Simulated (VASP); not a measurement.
# MnRu (P-6m2) in VASP: notebook, part 2 of 2

VASP 6.6.1. The steps go on from the part before.

## 5. Single point, PBEsol, collinear spin, ferromagnetic start

INCAR reads:

```
ALGO = Normal ; EDIFF = 1E-7
ENCUT = 520 ; GGA = PS
ISIF = 2 ; ISMEAR = -1
ISPIN = 2 ; LASPH = True
LCHARG = True ; LELF = True
LMAXMIX = 4 ; LORBIT = 11
LREAL = False ; LVHAR = True
LWAVE = False ; MAGMOM = 4 1.5
NBANDS = 24 ; NELM = 150
PREC = Accurate ; SIGMA = 0.05
```

KPOINTS reads:

```
k-points
0
Gamma
  13 13 7
```

POSCAR reads:

```
MnRu
1.0
    2.6252191426      0.0000000000      0.0000000000
   -1.3126095713      2.2735064680      0.0000000000
    0.0000000000      0.0000000000      4.0655071500
Mn Ru
1 1
Direct
    0.6666666667      0.3333333333      0.5000000000
    0.3333333333      0.6666666667      0.0000000000
```

Potentials or basis: VASP PAW PBE potentials, release 64 (Mn_pv, Ru_pv).

Launch:

```bash
$ cat potpaw_PBE.64/Mn_pv/POTCAR potpaw_PBE.64/Ru_pv/POTCAR > POTCAR
$ mpirun -np 1 vasp_std > vasp.out
```

OUTCAR:

```text
EDIFF = 1E-7
   ENCUT = 520
   GGA = PS
   ISIF = 2
   ISMEAR = -1
   ISPIN = 2
   LASPH = True
   LORBIT = 11
   LREAL = False
   NELM = 150
   PREC = Accurate

 ion  position               nearest neighbor table
   1  0.667  0.333  0.500-   2 2.54   2 2.54   2 2.54   2 2.54   2 2.54   2 2.54
   2  0.333  0.667  0.000-   1 2.54   1 2.54   1 2.54   1 2.54   1 2.54   1 2.54

  LATTYP: Found a hexagonal cell.
 ALAT       =     2.6252191426
 C/A-ratio  =     1.5486353440

  Lattice vectors:

 A1 = (   2.6252191426,   0.0000000000,   0.0000000000)
 A2 = (  -1.3126095713,   2.2735064680,   0.0000000000)
 A3 = (   0.0000000000,   0.0000000000,   4.0655071500)

Analysis of symmetry for initial positions (statically):
=====================================================================
 Subroutine PRICEL returns:
 Original cell was already a primitive cell.

 Routine SETGRP: Setting up the symmetry group for a
 hexagonal supercell.

 Subroutine GETGRP returns: Found 12 space group operations
 (whereof 12 operations were pure point group operations)
 out of a pool of 24 trial point group operations.

The static configuration has the point symmetry D_3h.

Analysis of symmetry for dynamics (positions and initial velocities):
=====================================================================
 Subroutine PRICEL returns:
 Original cell was already a primitive cell.

 Routine SETGRP: Setting up the symmetry group for a
 hexagonal supercell.

 Subroutine GETGRP returns: Found 12 space group operations
 (whereof 12 operations were pure point group operations)
 out of a pool of 24 trial point group operations.

The dynamic configuration has the point symmetry D_3h.

Analysis of structural, dynamic, and magnetic symmetry:
=====================================================================
 Subroutine PRICEL returns:
 Original cell was already a primitive cell.

[... 149 lines left out ...]
  ext. energy  EPLUGINS =         0.00000000
  ---------------------------------------------------
  free energy    TOTEN  =       -19.83720092 eV

  energy without entropy =      -19.82135893  energy(sigma->0) =      -19.82927992

 E-fermi :  11.6463     XC(G=0): -14.2413

 val. band max:       11.6274426419   @ k =   0.0769   0.0000   0.1429
 cond. band min:      11.6859590263   @ k =   0.4615  -0.0000   0.4286
 fundamental gap:      0.0585163844
 Fermi energy:        11.6462533690

 spin component 1

 k-point     1 :       0.0000    0.0000    0.0000
  band No.  band energies     occupation
      1     -36.2530      1.00000
      2     -35.9628      1.00000
      3     -35.9628      1.00000
      4     -31.1903      1.00000
      5     -30.7290      1.00000
      6     -30.7290      1.00000
[... 637 lines left out ...]
     23      31.7456      0.00000
     24      31.7915      0.00000

 [... further k-points ...]

 spin component 2

 k-point     1 :       0.0000    0.0000    0.0000
  band No.  band energies     occupation
      1     -36.2529      1.00000
      2     -35.9628      1.00000
      3     -35.9628      1.00000
      4     -31.1903      1.00000
      5     -30.7290      1.00000
      6     -30.7290      1.00000
[... 637 lines left out ...]
     23      31.7456      0.00000
     24      31.7916      0.00000

 [... further k-points ...]

------------------------ aborting loop because EDIFF is reached ----------------------------------------

  FORCE on cell =-STRESS in cart. coord.  units (eV):
  Direction    XX          YY          ZZ          XY          YZ          ZX
  --------------------------------------------------------------------------------------
  -------------------------------------------------------------------------------------
  Total       -0.7329785     -0.7329785     -0.5495605     -0.0000000      0.0000000      0.0000000
  in kB      -48.3977690    -48.3977690    -36.2868795     -0.0000000      0.0000000      0.0000000
  external PRESSURE =     -44.3608059 kB  Pullay stress =       0.0000000 kB

 VOLUME and BASIS-vectors are now :
 -----------------------------------------------------------------------------
  energy-cutoff  :      520.00
  volume of cell :       24.26
      direct lattice vectors                 reciprocal lattice vectors
     2.625219143  0.000000000  0.000000000     0.380920581  0.219924600  0.000000000
    -1.312609571  2.273506468  0.000000000     0.000000000  0.439849199  0.000000000
     0.000000000  0.000000000  4.065507150     0.000000000  0.000000000  0.245971773

 POSITION                                       TOTAL-FORCE (eV/Angst)
 -----------------------------------------------------------------------------------
      1.31261      0.75784      2.03275        -0.000000      0.000000      0.000000
     -0.00000      1.51567      0.00000         0.000000     -0.000000      0.000000
 -----------------------------------------------------------------------------------
    total drift:                               -0.000001      0.000000      0.000000

  FREE ENERGIE OF THE ION-ELECTRON SYSTEM (eV)
  ---------------------------------------------------
  free  energy   TOTEN  =       -19.8372009156 eV

  energy  without entropy=      -19.8213589329  energy(sigma->0) =      -19.82927992

 total charge

# of ion       s       p       d       tot
------------------------------------------
    1        0.393   6.366   5.126  11.885
    2        0.441   6.350   6.012  12.803
--------------------------------------------------
tot          0.834  12.716  11.138  24.688

 magnetization (x)

# of ion       s       p       d       tot
------------------------------------------
    1        0.000   0.000   0.000   0.000
    2       -0.000  -0.000  -0.000  -0.000
--------------------------------------------------
tot         -0.000   0.000   0.000   0.000
```

stdout:

```text
POSCAR found type information on POSCAR MnRu
 POSCAR found :  2 types and       2 ions
 scaLAPACK will be used
 -----------------------------------------------------------------------------
|                                                                             |
|                                                                             |
|     You enforced a specific xc type in the INCAR file but a different       |
|     I HOPE YOU KNOW WHAT YOU ARE DOING!                                     |
|                                                                             |
 -----------------------------------------------------------------------------

 LDA part: xc-table for (Slater+PW92), standard interpolation
 POSCAR, INCAR and KPOINTS ok, starting setup
 FFT: planning ... GRIDC
 FFT: planning ... GRID_SOFT
 FFT: planning ... GRID
 WAVECAR not read
 entering main loop
```

Run time: 3 min. Hardware: 1 thread of Intel Xeon 8259CL, shared host; peak memory 0.17 GiB.

Results:

| Item | Value |
| --- | --- |
| Free energy | -19.8372 eV |
| Pressure | -4.4 GPa |
| Net moment | 0.00 μB per cell |
| Valence electrons inside the program's atomic spheres | Mn 11.88; Ru 12.80 |

Stress tensor (GPa, compression positive):
```
-4.84  0.00  0.00
 0.00 -4.84  0.00
 0.00  0.00 -3.63
```

Caveat: the cell stands under tension; the moments typed at the start vanished in this run; the PAW data sets were made with another functional, which shifts forces and pressure a little.
